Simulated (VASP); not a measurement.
# LiPb (Pm-3m) in VASP: single point with LDA

Aim: the single point of LiPb with LDA.

Program: VASP 6.6.1. These are calculated values, not measurements. Logs are shortened: lines on timing, memory, paths and dates and some standing lists are left out, and cuts for length are marked.

### 1 The undisturbed crystal

Symmetry: Pm-3m, No. 221, cubic system. The conventional cell has a = 3.522 Å, b = 3.522 Å, c = 3.522 Å, α = 90.00°, β = 90.00°, γ = 90.00°. Li (site symmetry m-3m) is surrounded by 8 Pb at 3.05 Å. Pb (site symmetry m-3m) is surrounded by 8 Li at 3.05 Å.

### 2 Single point, LDA (volume scaled by 1.06)

The input, INCAR:

```
  ALGO = Normal
  EDIFF = 1E-6
  ENCUT = 520
  ISIF = 2
  ISMEAR = -1
  LASPH = True
  LCHARG = False
  LREAL = False
  LWAVE = False
  NBANDS = 16
  NELM = 100
  PREC = Accurate
  SIGMA = 0.03
```

The input, KPOINTS:

```
k-points
0
Gamma
  10 10 10
```

The input, POSCAR:

```
LiPb
1.0
    3.5910763606      0.0000000000      0.0000000000
    0.0000000000      3.5910763606      0.0000000000
    0.0000000000      0.0000000000      3.5910763606
Li Pb
1 1
Direct
    0.5000000000      0.5000000000      0.5000000000
    0.0000000000      0.0000000000      0.0000000000
```

Potentials or basis: VASP PAW LDA potentials, release 64 (Li_sv, Pb_d).

The run is started by

```sh
> cat potpaw_LDA.64/Li_sv/POTCAR potpaw_LDA.64/Pb_d/POTCAR > POTCAR
> mpirun -np 1 vasp_std > vasp.out
```

OUTCAR:

```text
EDIFF = 1E-6
   ENCUT = 520
   ISIF = 2
   ISMEAR = -1
   LASPH = True
   LREAL = False
   NELM = 100
   PREC = Accurate

 ion  position               nearest neighbor table
   1  0.500  0.500  0.500-   2 3.11   2 3.11   2 3.11   2 3.11   2 3.11   2 3.11   2 3.11   2 3.11

   2  0.000  0.000  0.000-   1 3.11   1 3.11   1 3.11   1 3.11   1 3.11   1 3.11   1 3.11   1 3.11

  LATTYP: Found a simple cubic cell.
 ALAT       =     3.5910763606

  Lattice vectors:

 A1 = (   3.5910763606,   0.0000000000,   0.0000000000)
 A2 = (   0.0000000000,   3.5910763606,   0.0000000000)
 A3 = (   0.0000000000,   0.0000000000,   3.5910763606)

Analysis of symmetry for initial positions (statically):
=====================================================================
 Subroutine PRICEL returns:
 Original cell was already a primitive cell.

 Routine SETGRP: Setting up the symmetry group for a
 simple cubic supercell.

 Subroutine GETGRP returns: Found 48 space group operations
 (whereof 48 operations were pure point group operations)
 out of a pool of 48 trial point group operations.

The static configuration has the point symmetry O_h .

Analysis of symmetry for dynamics (positions and initial velocities):
=====================================================================
 Subroutine PRICEL returns:
 Original cell was already a primitive cell.

 Routine SETGRP: Setting up the symmetry group for a
 simple cubic supercell.

 Subroutine GETGRP returns: Found 48 space group operations
 (whereof 48 operations were pure point group operations)
 out of a pool of 48 trial point group operations.

The dynamic configuration has the point symmetry O_h .

 Subroutine INISYM returns: Found 48 space group operations
 (whereof 48 operations are pure point group operations),
 and found     1 'primitive' translations

----------------------------------------------------------------------------------------

                                     Primitive cell

  volume of cell :      46.3099

  direct lattice vectors                    reciprocal lattice vectors
     3.591076361  0.000000000  0.000000000     0.278468041  0.000000000  0.000000000
     0.000000000  3.591076361  0.000000000     0.000000000  0.278468041  0.000000000
     0.000000000  0.000000000  3.591076361     0.000000000  0.000000000  0.278468041

  length of vectors
     3.591076361  3.591076361  3.591076361     0.278468041  0.278468041  0.278468041

  position of ions in fractional coordinates (direct lattice)
     0.500000000  0.500000000  0.500000000
     0.000000000  0.000000000  0.000000000

  ion indices of the primitive-cell ions
   primitive index   ion index
                 1           1
                 2           2

----------------------------------------------------------------------------------------

 KPOINTS: k-points

Automatic generation of k-mesh.
 Grid dimensions read from file:
 generate k-points for:   10   10   10

 Generating k-lattice:

  Cartesian coordinates                     Fractional coordinates (reciprocal lattice)
     0.027846804  0.000000000  0.000000000     0.100000000  0.000000000  0.000000000
     0.000000000  0.027846804  0.000000000     0.000000000  0.100000000  0.000000000
     0.000000000  0.000000000  0.027846804     0.000000000  0.000000000  0.100000000

  Length of vectors
     0.027846804  0.027846804  0.027846804

  Shift w.r.t. Gamma in fractional coordinates (k-lattice)
     0.000000000  0.000000000  0.000000000

 Subroutine IBZKPT returns following result:
 ===========================================

 Found     56 irreducible k-points:

 Following reciprocal coordinates:
            Coordinates               Weight
  0.000000  0.000000  0.000000      1.000000
  0.100000  0.000000  0.000000      6.000000
  0.200000  0.000000  0.000000      6.000000
  0.300000  0.000000  0.000000      6.000000
  0.400000  0.000000  0.000000      6.000000
  0.500000  0.000000  0.000000      3.000000
[... 16 lines left out ...]
  0.200000  0.100000  0.100000     24.000000
  0.300000  0.100000  0.100000     24.000000
 [... further k-points ...]
   k-points           NKPTS =     56   k-points in BZ     NKDIM =     56   number of bands    NBANDS=     16
   number of dos      NEDOS =    301   number of ions     NIONS =      2
   total plane-waves  NPLWV =  21952
   dimension x,y,z NGX =    28 NGY =   28 NGZ =   28
   dimension x,y,z NGXF=    56 NGYF=   56 NGZF=   56
   ions per type =               1   1
   NGX,Y,Z   is equivalent  to a cutoff of  12.96, 12.96, 12.96 a.u.
   NGXF,Y,Z  is equivalent  to a cutoff of  25.92, 25.92, 25.92 a.u.
 SYSTEM =  unknown system
   PREC   = accura    normal or accurate (medium, high low for compatibility)
   ISTART =      0    job   : 0-new  1-cont  2-samecut
   ICHARG =      2    charge: 1-file 2-atom 10-const
   ISPIN  =      1    spin polarized calculation?
   LNONCOLLINEAR =      F non collinear calculations
   LSORBIT =      F    spin-orbit coupling
   LASPH  =      T    aspherical Exc in radial PAW
   ENCUT  =  520.0 eV  38.22 Ry    6.18 a.u.   6.68  6.68  6.68*2*pi/ulx,y,z
   NELM   =    100;   NELMIN=  2; NELMDL= -5     # of ELM steps
   EDIFF  = 0.1E-05   stopping-criterion for ELM
   LREAL  =      F    real-space projection
   EDIFFG = 0.1E-04   stopping-criterion for IOM
   NSW    =      0    number of steps for IOM
   IBRION =     -1    ionic relax: 0-MD 1-quasi-New 2-CG
   NFREE  =      0    steps in history (QN), initial steepest desc. (CG)
   ISIF   =      2    stress and relaxation
   ISYM   =      2    0-nonsym 1-usesym 2-fastsym
   POTIM  = 0.5000    time-step for ionic-motion
   TEBEG  =    0.0;   TEEND  =   0.0 temperature during run
   PSTRESS=    0.0 pullay stress
   NELECT =      17.0000    total number of electrons
   NUPDOWN=      -1.0000    fix difference up-down
   EMIN   =  10.00;   EMAX   =-10.00  energy-range for DOS
   EFERMI =   0.00;   METHOD = LEGACY
   ISMEAR =    -1;   SIGMA  =   0.03  broadening in eV -4-tet -1-fermi 0-gaus
   EFERMI_NEDOS =   21; number of points for ismear=-14 and -15
   IALGO  =     38    algorithm
   IMIX   =      4    mixing-type and parameters
     AMIX     =   0.40;   BMIX     =  1.00
     AMIX_MAG =   1.60;   BMIX_MAG =  1.00
  volume/ion in A,a.u.               =      23.15       156.26
  Fermi-wavevector in a.u.,A,eV,Ry     =   1.172195  2.215127 18.694962  1.374041
  Thomas-Fermi vector in A             =   2.308627
   LORBIT       =      0    0 simple, 1 ext, 2 COOP (PROOUT), +10 PAW based schemes
   GGA     = CA    functional components
   LHFCALC =     F    Hartree Fock is set to
   AEXX    =    0.0000 exact exchange contribution
   IVDW    =     0    specifies the selected vdW correction
   LEPSILON=     F    determine dielectric tensor
   LRPA    =     F    only Hartree local field effects (RPA)
 non-spin polarized calculation
  energy-cutoff  :      520.00
  volume of cell :       46.31
 maximum number of plane-waves:      1267
 NGX is ok and might be reduce to    28
   NGX = 13   NGY = 13   NGZ = 13

 number of electron      17.0000003 magnetization

 Free energy of the ion-electron system (eV)
  ---------------------------------------------------
  ext. energy  EPLUGINS =         0.00000000
  ---------------------------------------------------
  free energy    TOTEN  =        -6.91166781 eV

  energy without entropy =       -6.90937894  energy(sigma->0) =       -6.91052337

 E-fermi :   4.8913     XC(G=0):  -9.5042

 val. band max:        4.8824282985   @ k =   0.5000   0.3000   0.3000
 cond. band min:       4.9083633881   @ k =   0.5000   0.5000   0.4000
 fundamental gap:      0.0259350896
 Fermi energy:         4.8912526878

 k-point     1 :       0.0000    0.0000    0.0000
  band No.  band energies     occupation
      1     -40.7788      2.00000
      2     -11.8331      2.00000
      3     -11.8331      2.00000
      4     -11.6198      2.00000
      5     -11.6198      2.00000
      6     -11.6198      2.00000
[... 8 lines left out ...]
     15      17.1075      0.00000
     16      17.1075      0.00000

 k-point     2 :       0.1000    0.0000    0.0000
  band No.  band energies     occupation
      1     -40.7788      2.00000
      2     -11.8319      2.00000
      3     -11.8145      2.00000
      4     -11.6263      2.00000
      5     -11.6263      2.00000
      6     -11.6193      2.00000
[... 8 lines left out ...]
     15      16.5913      0.00000
     16      16.7449      0.00000

 k-point     3 :       0.2000    0.0000    0.0000
  band No.  band energies     occupation
      1     -40.7785      2.00000
      2     -11.8288      2.00000
      3     -11.7660      2.00000
      4     -11.6433      2.00000
      5     -11.6433      2.00000
      6     -11.6178      2.00000
[... 8 lines left out ...]
     15      15.3192      0.00000
     16      16.0736      0.00000

 k-point     4 :       0.3000    0.0000    0.0000
  band No.  band energies     occupation
      1     -40.7781      2.00000
      2     -11.8250      2.00000
      3     -11.7063      2.00000
      4     -11.6640      2.00000
      5     -11.6640      2.00000
      6     -11.6160      2.00000
[... 8 lines left out ...]
     15      14.9437      0.00000
     16      15.9910      0.00000

 k-point     5 :       0.4000    0.0000    0.0000
  band No.  band energies     occupation
      1     -40.7778      2.00000
      2     -11.8219      2.00000
      3     -11.6807      2.00000
      4     -11.6807      2.00000
      5     -11.6585      2.00000
      6     -11.6145      2.00000
[... 8 lines left out ...]
     15      14.4327      0.00000
     16      14.8161      0.00000

 k-point     6 :       0.5000    0.0000    0.0000
  band No.  band energies     occupation
      1     -40.7777      2.00000
      2     -11.8208      2.00000
      3     -11.6871      2.00000
      4     -11.6871      2.00000
      5     -11.6404      2.00000
      6     -11.6139      2.00000
[... 8 lines left out ...]
     15      14.1506      0.00000
     16      14.2341      0.00000

 k-point     7 :       0.1000    0.1000    0.0000
  band No.  band energies     occupation
      1     -40.7787      2.00000
      2     -11.8221      2.00000
      3     -11.8043      2.00000
      4     -11.6330      2.00000
      5     -11.6261      2.00000
      6     -11.6254      2.00000
[... 8 lines left out ...]
     15      16.2671      0.00000
     16      16.6691      0.00000

 k-point     8 :       0.2000    0.1000    0.0000
  band No.  band energies     occupation
      1     -40.7784      2.00000
      2     -11.8159      2.00000
      3     -11.7587      2.00000
      4     -11.6504      2.00000
      5     -11.6426      2.00000
      6     -11.6242      2.00000
[... 8 lines left out ...]
     15      15.2404      0.00000
     16      16.0675      0.00000

 k-point     9 :       0.3000    0.1000    0.0000
  band No.  band energies     occupation
      1     -40.7780      2.00000
      2     -11.8116      2.00000
      3     -11.6991      2.00000
      4     -11.6717      2.00000
      5     -11.6633      2.00000
      6     -11.6222      2.00000
[... 8 lines left out ...]
     15      15.1258      0.00000
     16      16.9173      0.00000
[... 172 lines left out ...]
 k-point    19 :       0.4000    0.4000    0.0000
  band No.  band energies     occupation
      1     -40.7769      2.00000
      2     -11.7575      2.00000
      3     -11.7378      2.00000
      4     -11.6731      2.00000
      5     -11.6724      2.00000
      6     -11.5424      2.00000
[... 8 lines left out ...]
     15      16.5703      0.00000
     16      16.8259      0.00000

 k-point    20 :       0.5000    0.4000    0.0000
  band No.  band energies     occupation
      1     -40.7768      2.00000
      2     -11.7654      2.00000
      3     -11.7335      2.00000
      4     -11.6788      2.00000
      5     -11.6719      2.00000
      6     -11.5257      2.00000
[... 8 lines left out ...]
     15      16.2493      0.00000
     16      17.0280      0.00000

 k-point    21 :       0.5000    0.5000    0.0000
  band No.  band energies     occupation
      1     -40.7768      2.00000
      2     -11.7736      2.00000
      3     -11.7288      2.00000
      4     -11.6780      2.00000
      5     -11.6780      2.00000
      6     -11.5091      2.00000
[... 8 lines left out ...]
     15      15.7573      0.00000
     16      16.6751      0.00000

 k-point    22 :       0.1000    0.1000    0.1000
  band No.  band energies     occupation
      1     -40.7786      2.00000
      2     -11.8032      2.00000
      3     -11.8032      2.00000
      4     -11.6330      2.00000
      5     -11.6321      2.00000
      6     -11.6321      2.00000
[... 8 lines left out ...]
     15      15.7859      0.00000
     16      15.7859      0.00000

 k-point    23 :       0.2000    0.1000    0.1000
  band No.  band energies     occupation
      1     -40.7783      2.00000
      2     -11.8003      2.00000
      3     -11.7539      2.00000
      4     -11.6500      2.00000
      5     -11.6494      2.00000
      6     -11.6307      2.00000
[... 8 lines left out ...]
     15      14.8834      0.00000
     16      15.5999      0.00000

 k-point    24 :       0.3000    0.1000    0.1000
  band No.  band energies     occupation
      1     -40.7780      2.00000
      2     -11.7967      2.00000
      3     -11.6934      2.00000
      4     -11.6711      2.00000
      5     -11.6708      2.00000
      6     -11.6287      2.00000
[... 8 lines left out ...]
     15      15.2826      0.00000
     16      17.3326      0.00000

 [... further k-points ...]
[... 5 lines left out ...]
  --------------------------------------------------------------------------------------
  -------------------------------------------------------------------------------------
  Total       -1.0487834     -1.0487834     -1.0487834     -0.0000000     -0.0000000      0.0000000
  in kB      -36.2846114    -36.2846114    -36.2846114     -0.0000000     -0.0000000      0.0000000
  external PRESSURE =     -36.2846114 kB  Pullay stress =       0.0000000 kB

 VOLUME and BASIS-vectors are now :
 -----------------------------------------------------------------------------
  energy-cutoff  :      520.00
  volume of cell :       46.31
      direct lattice vectors                 reciprocal lattice vectors
     3.591076361  0.000000000  0.000000000     0.278468041  0.000000000  0.000000000
     0.000000000  3.591076361  0.000000000     0.000000000  0.278468041  0.000000000
     0.000000000  0.000000000  3.591076361     0.000000000  0.000000000  0.278468041

 POSITION                                       TOTAL-FORCE (eV/Angst)
 -----------------------------------------------------------------------------------
      1.79554      1.79554      1.79554         0.000000      0.000000      0.000000
      0.00000      0.00000      0.00000         0.000000      0.000000      0.000000
 -----------------------------------------------------------------------------------
    total drift:                                0.000000      0.000000      0.000000

  FREE ENERGIE OF THE ION-ELECTRON SYSTEM (eV)
  ---------------------------------------------------
  free  energy   TOTEN  =        -6.9116678103 eV

  energy  without entropy=       -6.9093789350  energy(sigma->0) =       -6.91052337
```

Run time: 15 s. Hardware: 1 thread of AMD EPYC 9R45 (Zen 5), shared host; peak memory 0.13 GiB.

What came out:

| Property | Result |
| --- | --- |
| Free energy | -6.9117 eV |
| Band gap on the k mesh | none (metal or under the smearing width) |

Levels at points of the mesh, in eV from the Fermi level:
```csv
k point,band 6,band 7,band 8,band 9,band 10,band 11,band 12,band 13
"(0.00, 0.00, 0.00)",-16.51,-10.22,2.25,2.25,2.25,5.18,6.48,6.48
"(0.50, 0.00, 0.00)",-16.51,-8.82,-3.70,4.43,4.43,5.74,7.18,7.18
"(0.50, 0.50, 0.00)",-16.40,-7.28,-2.54,-2.54,2.36,6.11,8.24,8.79
"(0.50, 0.50, 0.50)",-16.40,-5.87,-0.48,-0.48,-0.48,2.61,2.61,2.61
```

Caveat: the cutoff is under 1.25 times the usual one of these potentials, so pressure, stress and relaxed cells hold a basis-set (Pulay) error. Spin-orbit coupling is left out, which matters for the levels of Pb.
